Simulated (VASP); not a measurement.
# KCo2As2 (I4/mmm) in VASP: a series of runs

Runs on KCo2As2. Level: PBEsol. Tasks: single point.

All numbers are computed with VASP 6.6.1; they aren't measurements. Logs are shortened: lines on timing, memory, paths and dates and some standing lists are left out, and cuts for length are marked.

### Step 1. The cell of the first run

Symmetry: I4/mmm, No. 139, tetragonal system. Conventional cell: a = 3.694 Å, b = 3.694 Å, c = 13.224 Å, α = 90.00°, β = 90.00°, γ = 90.00°. Within 4.3 Å of K (site symmetry 4/mmm) lie 8 As at 3.28 Å and 4 K at 3.69 Å and 8 Co at 3.79 Å. Within 3.0 Å of Co (site symmetry -4m2) lie 4 As at 2.27 Å and 4 Co at 2.61 Å. Within 3.0 Å of As (site symmetry 4mm) lie 4 Co at 2.27 Å.

### Step 2. Single point, PBEsol (18.05 Å³/atom)

INCAR reads:

```
PREC = Accurate
ENCUT = 520
EDIFF = 1E-6
ISMEAR = 0
SIGMA = 0.1
LREAL = False
LASPH = True
NELM = 100
ALGO = Fast
ISIF = 2
LWAVE = False
LCHARG = False
GGA = PS
NBANDS = 26
```

KPOINTS reads:

```
regular mesh
0
Gamma
  14 14 14
```

POSCAR reads:

```
KCo2As2
1.0
   -1.8472196933      1.8472196933      6.6120821962
    1.8472196933     -1.8472196933      6.6120821962
    1.8472196933      1.8472196933     -6.6120821962
K Co As
1 2 2
Direct
    0.0000000000      0.0000000000      0.0000000000
    0.7500000000      0.2500000000      0.5000000000
    0.2500000000      0.7500000000      0.5000000000
    0.3504045466      0.3504045466      0.0000000000
    0.6495954534      0.6495954534      0.0000000000
```

Potentials or basis: VASP PAW PBE potentials, release 64 (K_sv, Co, As).

On the command line:

```console
$ cat potpaw_PBE.64/K_sv/POTCAR potpaw_PBE.64/Co/POTCAR potpaw_PBE.64/As/POTCAR > POTCAR
$ mpirun -np 1 vasp_std > vasp.out
```

OUTCAR:

```text
PREC = Accurate
   ENCUT = 520
   EDIFF = 1E-6
   ISMEAR = 0
   LREAL = False
   LASPH = True
   NELM = 100
   ISIF = 2
   GGA = PS

 ion  position               nearest neighbor table
   1  0.000  0.000  0.000-   5 3.28   5 3.28   5 3.28   4 3.28   5 3.28   4 3.28   4 3.28   4 3.28

   2  0.750  0.250  0.500-   4 2.27   5 2.27   4 2.27   5 2.27   3 2.61   3 2.61   3 2.61   3 2.61

   3  0.250  0.750  0.500-   4 2.27   5 2.27   4 2.27   5 2.27   2 2.61   2 2.61   2 2.61   2 2.61

   4  0.350  0.350  0.000-   2 2.27   3 2.27   3 2.27   2 2.27   1 3.28   1 3.28   1 3.28   1 3.28

   5  0.650  0.650  0.000-   3 2.27   2 2.27   2 2.27   3 2.27   1 3.28   1 3.28   1 3.28   1 3.28

  LATTYP: Found a body centered tetragonal cell.
 ALAT       =     3.6944393866
 C/A-ratio  =     3.5794779691

  Lattice vectors:

 A1 = (  -1.8472196933,   1.8472196933,   6.6120821962)
 A2 = (   1.8472196933,  -1.8472196933,   6.6120821962)
 A3 = (   1.8472196933,   1.8472196933,  -6.6120821962)

Analysis of symmetry for initial positions (statically):
=====================================================================
 Subroutine PRICEL returns:
 Original cell was already a primitive cell.

 Routine SETGRP: Setting up the symmetry group for a
 body centered tetragonal supercell.

 Subroutine GETGRP returns: Found 16 space group operations
 (whereof 16 operations were pure point group operations)
 out of a pool of 16 trial point group operations.

The static configuration has the point symmetry D_4h.

Analysis of symmetry for dynamics (positions and initial velocities):
=====================================================================
 Subroutine PRICEL returns:
 Original cell was already a primitive cell.

 Routine SETGRP: Setting up the symmetry group for a
 body centered tetragonal supercell.

 Subroutine GETGRP returns: Found 16 space group operations
 (whereof 16 operations were pure point group operations)
 out of a pool of 16 trial point group operations.

The dynamic configuration has the point symmetry D_4h.

 Subroutine INISYM returns: Found 16 space group operations
 (whereof 16 operations are pure point group operations),
 and found     1 'primitive' translations

----------------------------------------------------------------------------------------

                                     Primitive cell

  volume of cell :      90.2475

  direct lattice vectors                    reciprocal lattice vectors
    -1.847219693  1.847219693  6.612082196     0.000000000  0.270677062  0.075619145
     1.847219693 -1.847219693  6.612082196     0.270677062  0.000000000  0.075619145
     1.847219693  1.847219693 -6.612082196     0.270677062  0.270677062  0.000000000

  length of vectors
     7.109435432  7.109435432  7.109435432     0.281041504  0.281041504  0.382795173

  position of ions in fractional coordinates (direct lattice)
     0.000000000  0.000000000  0.000000000
     0.750000000  0.250000000  0.500000000
     0.250000000  0.750000000  0.500000000
     0.350404547  0.350404547  0.000000000
     0.649595453  0.649595453  0.000000000

  ion indices of the primitive-cell ions
   primitive index   ion index
                 1           1
                 2           2
                 3           3
                 4           4
                 5           5

----------------------------------------------------------------------------------------

 KPOINTS: regular mesh

Automatic generation of k-mesh.
 Grid dimensions read from file:
 generate k-points for:   14   14   14

 Generating k-lattice:

  Cartesian coordinates                     Fractional coordinates (reciprocal lattice)
     0.000000000  0.019334076  0.005401367     0.071428571  0.000000000  0.000000000
     0.019334076  0.000000000  0.005401367     0.000000000  0.071428571  0.000000000
     0.019334076  0.019334076  0.000000000     0.000000000  0.000000000  0.071428571

  Length of vectors
     0.020074393  0.020074393  0.027342512

  Shift w.r.t. Gamma in fractional coordinates (k-lattice)
     0.000000000  0.000000000  0.000000000

 Subroutine IBZKPT returns following result:
 ===========================================

 Found    244 irreducible k-points:

 Following reciprocal coordinates:
            Coordinates               Weight
  0.000000  0.000000  0.000000      1.000000
  0.071429 -0.000000  0.000000      8.000000
  0.142857  0.000000  0.000000      8.000000
  0.214286 -0.000000  0.000000      8.000000
  0.285714  0.000000 -0.000000      8.000000
  0.357143  0.000000  0.000000      8.000000
[... 16 lines left out ...]
  0.214286  0.142857  0.000000     16.000000
  0.285714  0.142857 -0.000000     16.000000
 [... further k-points ...]
   k-points           NKPTS =    244   k-points in BZ     NKDIM =    244   number of bands    NBANDS=     26
   number of dos      NEDOS =    301   number of ions     NIONS =      5
   total plane-waves  NPLWV = 157464
   dimension x,y,z NGX =    54 NGY =   54 NGZ =   54
   dimension x,y,z NGXF=   108 NGYF=  108 NGZF=  108
   ions per type =               1   2   2
   NGX,Y,Z   is equivalent  to a cutoff of  12.63, 12.63, 12.63 a.u.
   NGXF,Y,Z  is equivalent  to a cutoff of  25.25, 25.25, 25.25 a.u.
 SYSTEM =  unknown system
   PREC   = accura    normal or accurate (medium, high low for compatibility)
   ISTART =      0    job   : 0-new  1-cont  2-samecut
   ICHARG =      2    charge: 1-file 2-atom 10-const
   ISPIN  =      1    spin polarized calculation?
   LNONCOLLINEAR =      F non collinear calculations
   LSORBIT =      F    spin-orbit coupling
   LASPH  =      T    aspherical Exc in radial PAW
   ENCUT  =  520.0 eV  38.22 Ry    6.18 a.u.  13.22 13.22 13.22*2*pi/ulx,y,z
   NELM   =    100;   NELMIN=  2; NELMDL= -5     # of ELM steps
   EDIFF  = 0.1E-05   stopping-criterion for ELM
   LREAL  =      F    real-space projection
   EDIFFG = 0.1E-04   stopping-criterion for IOM
   NSW    =      0    number of steps for IOM
   IBRION =     -1    ionic relax: 0-MD 1-quasi-New 2-CG
   NFREE  =      0    steps in history (QN), initial steepest desc. (CG)
   ISIF   =      2    stress and relaxation
   ISYM   =      2    0-nonsym 1-usesym 2-fastsym
   POTIM  = 0.5000    time-step for ionic-motion
   TEBEG  =    0.0;   TEEND  =   0.0 temperature during run
   PSTRESS=    0.0 pullay stress
   NELECT =      37.0000    total number of electrons
   NUPDOWN=      -1.0000    fix difference up-down
   EMIN   =  10.00;   EMAX   =-10.00  energy-range for DOS
   EFERMI =   0.00;   METHOD = LEGACY
   ISMEAR =     0;   SIGMA  =   0.10  broadening in eV -4-tet -1-fermi 0-gaus
   EFERMI_NEDOS =   21; number of points for ismear=-14 and -15
   IALGO  =     68    algorithm
   IMIX   =      4    mixing-type and parameters
     AMIX     =   0.40;   BMIX     =  1.00
     AMIX_MAG =   1.60;   BMIX_MAG =  1.00
  volume/ion in A,a.u.               =      18.05       121.80
  Fermi-wavevector in a.u.,A,eV,Ry     =   1.216177  2.298242 20.124210  1.479088
  Thomas-Fermi vector in A             =   2.351540
   LORBIT       =      0    0 simple, 1 ext, 2 COOP (PROOUT), +10 PAW based schemes
   GGA     = PS    functional components
   LHFCALC =     F    Hartree Fock is set to
   AEXX    =    0.0000 exact exchange contribution
   IVDW    =     0    specifies the selected vdW correction
   LEPSILON=     F    determine dielectric tensor
   LRPA    =     F    only Hartree local field effects (RPA)
 non-spin polarized calculation
 RMM-DIIS sequential band-by-band and
 Gauss-broadening in eV      SIGMA  =   0.10
  energy-cutoff  :      520.00
  volume of cell :       90.25
 maximum number of plane-waves:      2460
 NGX is ok and might be reduce to    54
   NGX = 27   NGY = 27   NGZ = 27

 number of electron      37.0000002 magnetization

 Free energy of the ion-electron system (eV)
  ---------------------------------------------------
  ext. energy  EPLUGINS =         0.00000000
  ---------------------------------------------------
  free energy    TOTEN  =       -28.88230564 eV

  energy without entropy =      -28.87347709  energy(sigma->0) =      -28.87789136

 E-fermi :   5.5012     XC(G=0): -10.5237

 val. band max:        5.4805171108   @ k =  -0.4286  -0.4286   0.3571
 cond. band min:       5.5190893100   @ k =   0.0714  -0.0000   0.0000
 fundamental gap:      0.0385721992
 Fermi energy:         5.5012198668

 k-point     1 :       0.0000    0.0000    0.0000
  band No.  band energies     occupation
      1     -25.1474      2.00000
      2      -8.8856      2.00000
      3      -8.6212      2.00000
      4      -8.6212      2.00000
      5      -7.4542      2.00000
      6      -5.5948      2.00000
[... 18 lines left out ...]
     25      10.5547      0.00000
     26      10.8946      0.00000

 k-point     2 :       0.0714   -0.0000    0.0000
  band No.  band energies     occupation
      1     -25.1458      2.00000
      2      -8.8786      2.00000
      3      -8.6530      2.00000
      4      -8.6190      2.00000
      5      -7.3979      2.00000
      6      -5.5984      2.00000
[... 18 lines left out ...]
     25      10.5368      0.00000
     26      10.8552      0.00000

 k-point     3 :       0.1429    0.0000    0.0000
  band No.  band energies     occupation
      1     -25.1413      2.00000
      2      -8.8584      2.00000
      3      -8.7352      2.00000
      4      -8.6130      2.00000
      5      -7.2424      2.00000
      6      -5.6094      2.00000
[... 572 lines left out ...]
 k-point    23 :       0.2143    0.1429    0.0000
  band No.  band energies     occupation
      1     -25.1287      2.00000
      2      -8.8346      2.00000
      3      -8.8017      2.00000
      4      -8.6893      2.00000
      5      -6.8351      2.00000
      6      -5.6228      2.00000
[... 18 lines left out ...]
     25      11.0855      0.00000
     26      11.5763      0.00000

 k-point    24 :       0.2857    0.1429   -0.0000
  band No.  band energies     occupation
      1     -25.1215      2.00000
      2      -8.9278      2.00000
      3      -8.7707      2.00000
      4      -8.6768      2.00000
      5      -6.5947      2.00000
      6      -5.6267      2.00000
[... 18 lines left out ...]
     25      11.1270      0.00000
     26      11.5085      0.00000

 [... further k-points ...]

------------------------ aborting loop because EDIFF is reached ----------------------------------------

  FORCE on cell =-STRESS in cart. coord.  units (eV):
  Direction    XX          YY          ZZ          XY          YZ          ZX
  --------------------------------------------------------------------------------------
  -------------------------------------------------------------------------------------
  Total        1.1023574      1.1023574      1.0128826      0.0000000      0.0000000      0.0000000
  in kB       19.5703088     19.5703088     17.9818488      0.0000000      0.0000000      0.0000000
  external PRESSURE =      19.0408222 kB  Pullay stress =       0.0000000 kB

 VOLUME and BASIS-vectors are now :
 -----------------------------------------------------------------------------
  energy-cutoff  :      520.00
  volume of cell :       90.25
      direct lattice vectors                 reciprocal lattice vectors
    -1.847219693  1.847219693  6.612082196     0.000000000  0.270677062  0.075619145
     1.847219693 -1.847219693  6.612082196     0.270677062  0.000000000  0.075619145
     1.847219693  1.847219693 -6.612082196     0.270677062  0.270677062  0.000000000

 POSITION                                       TOTAL-FORCE (eV/Angst)
 -----------------------------------------------------------------------------------
      0.00000      0.00000      0.00000         0.000000      0.000000     -0.000000
     -0.00000      1.84722      3.30604         0.000000      0.000000     -0.000000
      1.84722     -0.00000      3.30604         0.000000      0.000000     -0.000000
      0.00000      0.00000      4.63381        -0.000000     -0.000000      0.021673
      0.00000      0.00000      8.59036         0.000000      0.000000     -0.021673
 -----------------------------------------------------------------------------------
    total drift:                                0.000000      0.000000      0.000000

  FREE ENERGIE OF THE ION-ELECTRON SYSTEM (eV)
  ---------------------------------------------------
  free  energy   TOTEN  =       -28.8823056423 eV

  energy  without entropy=      -28.8734770857  energy(sigma->0) =      -28.87789136
```

Run time: 33 min. Hardware: 1 thread of Intel Xeon 6975P-C (Granite Rapids), shared host; peak memory 0.82 GiB.

What came out:

```yaml
Free_energy: -28.8823 eV
Pressure: 1.9 GPa
Largest_force: 0.022 eV/Å
Band_gap_on_the_k_mesh: zero (an odd number of electrons rules out a gap without spin polarisation)
```

Forces on the atoms (eV/Å):
```
K    0.000  0.000  0.000
Co   0.000  0.000  0.000
Co   0.000  0.000  0.000
As   0.000  0.000  0.022
As   0.000  0.000 -0.022
```

Levels at points of the mesh, in eV from the Fermi level:
```tsv
k point	band 16	band 17	band 18	band 19	band 20	band 21
(0.00, 0.00, 0.00)	-0.81	-0.38	-0.38	-0.16	1.92	2.73
(0.50, 0.00, 0.00)	-1.74	-1.54	-1.42	0.71	0.73	1.73
(0.50, 0.50, 0.00)	-1.86	-1.26	-1.17	-1.10	-1.10	0.27
(0.50, 0.50, 0.50)	-0.55	-0.55	-0.32	-0.32	-0.16	2.64
```

Caveat: the PAW data sets were made with another functional, which shifts forces and pressure a little; the run has no spin polarisation. Spin polarisation is off, so any magnetic state and its effect on volume and gap are missing.

### Step 3. Single point, PBEsol

This run uses another cell than the first one, of 18.61 Å³/atom.

INCAR reads:

```
SYSTEM = KCo2As2
ALGO = Fast
EDIFF = 1E-6
ENCUT = 520
GGA = PS
ISIF = 2
ISMEAR = 0
LASPH = .True.
LCHARG = .True.
LELF = .True.
LREAL = .False.
LVHAR = .True.
LWAVE = .False.
NBANDS = 26
NELM = 100
PREC = Accurate
SIGMA = 0.1
```

KPOINTS reads:

```
k-points
0
Gamma
  14 14 14
  0 0 0
```

POSCAR reads:

```
KCo2As2
1.0
   -1.8577627219      1.8577627219      6.7394292950
    1.8577627219     -1.8577627219      6.7394292950
    1.8577627219      1.8577627219     -6.7394292950
K Co As
1 2 2
Direct
    0.0000000000      0.0000000000      0.0000000000
    0.7500000000      0.2500000000      0.5000000000
    0.2500000000      0.7500000000      0.5000000000
    0.3482500337      0.3482500337      0.0000000000
    0.6517499663      0.6517499663      0.0000000000
```

Potentials or basis: VASP PAW PBE potentials, release 64 (K_sv, Co, As).

On the command line:

```console
$ cat potpaw_PBE.64/K_sv/POTCAR potpaw_PBE.64/Co/POTCAR potpaw_PBE.64/As/POTCAR > POTCAR
$ mpirun -np 1 vasp_std > vasp.out
```

Run time: 32 min. Hardware: 1 thread of Intel Xeon 6975P-C (Granite Rapids), shared host; peak memory 0.86 GiB.

Results (log left out):

```
Free energy            : -28.8993 eV
Pressure               : 0.3 GPa
Largest force          : 0.021 eV/Å
Band gap on the k mesh : zero (an odd number of electrons rules out a gap without spin polarisation)
```

Forces on the atoms (eV/Å):
```
K    0.000  0.000  0.000
Co   0.000  0.000  0.000
Co   0.000  0.000  0.000
As   0.000  0.000  0.021
As   0.000  0.000 -0.021
```

Stress tensor (GPa, compression positive):
```
0.28 0.00 0.00
0.00 0.28 0.00
0.00 0.00 0.18
```

Levels at points of the mesh, in eV from the Fermi level:
| k point | band 15 | band 16 | band 17 | band 18 | band 19 | band 20 | band 21 | band 22 |
| --- | --- | --- | --- | --- | --- | --- | --- | --- |
| (0.00, 0.00, 0.00) | -1.42 | -0.83 | -0.38 | -0.38 | -0.19 | 1.83 | 2.71 | 2.71 |
| (0.50, 0.00, 0.00) | -1.76 | -1.73 | -1.52 | -1.41 | 0.70 | 0.70 | 1.74 | 2.05 |
| (0.50, 0.50, 0.00) | -2.35 | -1.91 | -1.24 | -1.16 | -1.10 | -1.10 | 0.23 | 0.26 |
| (0.50, 0.50, 0.50) | -0.83 | -0.58 | -0.50 | -0.34 | -0.34 | -0.19 | 2.61 | 2.61 |

Caveat: the PAW data sets were made with another functional, which shifts forces and pressure a little; the run has no spin polarisation.

The gap in the log of VASP goes by the Fermi energy; the results here count the filled bands.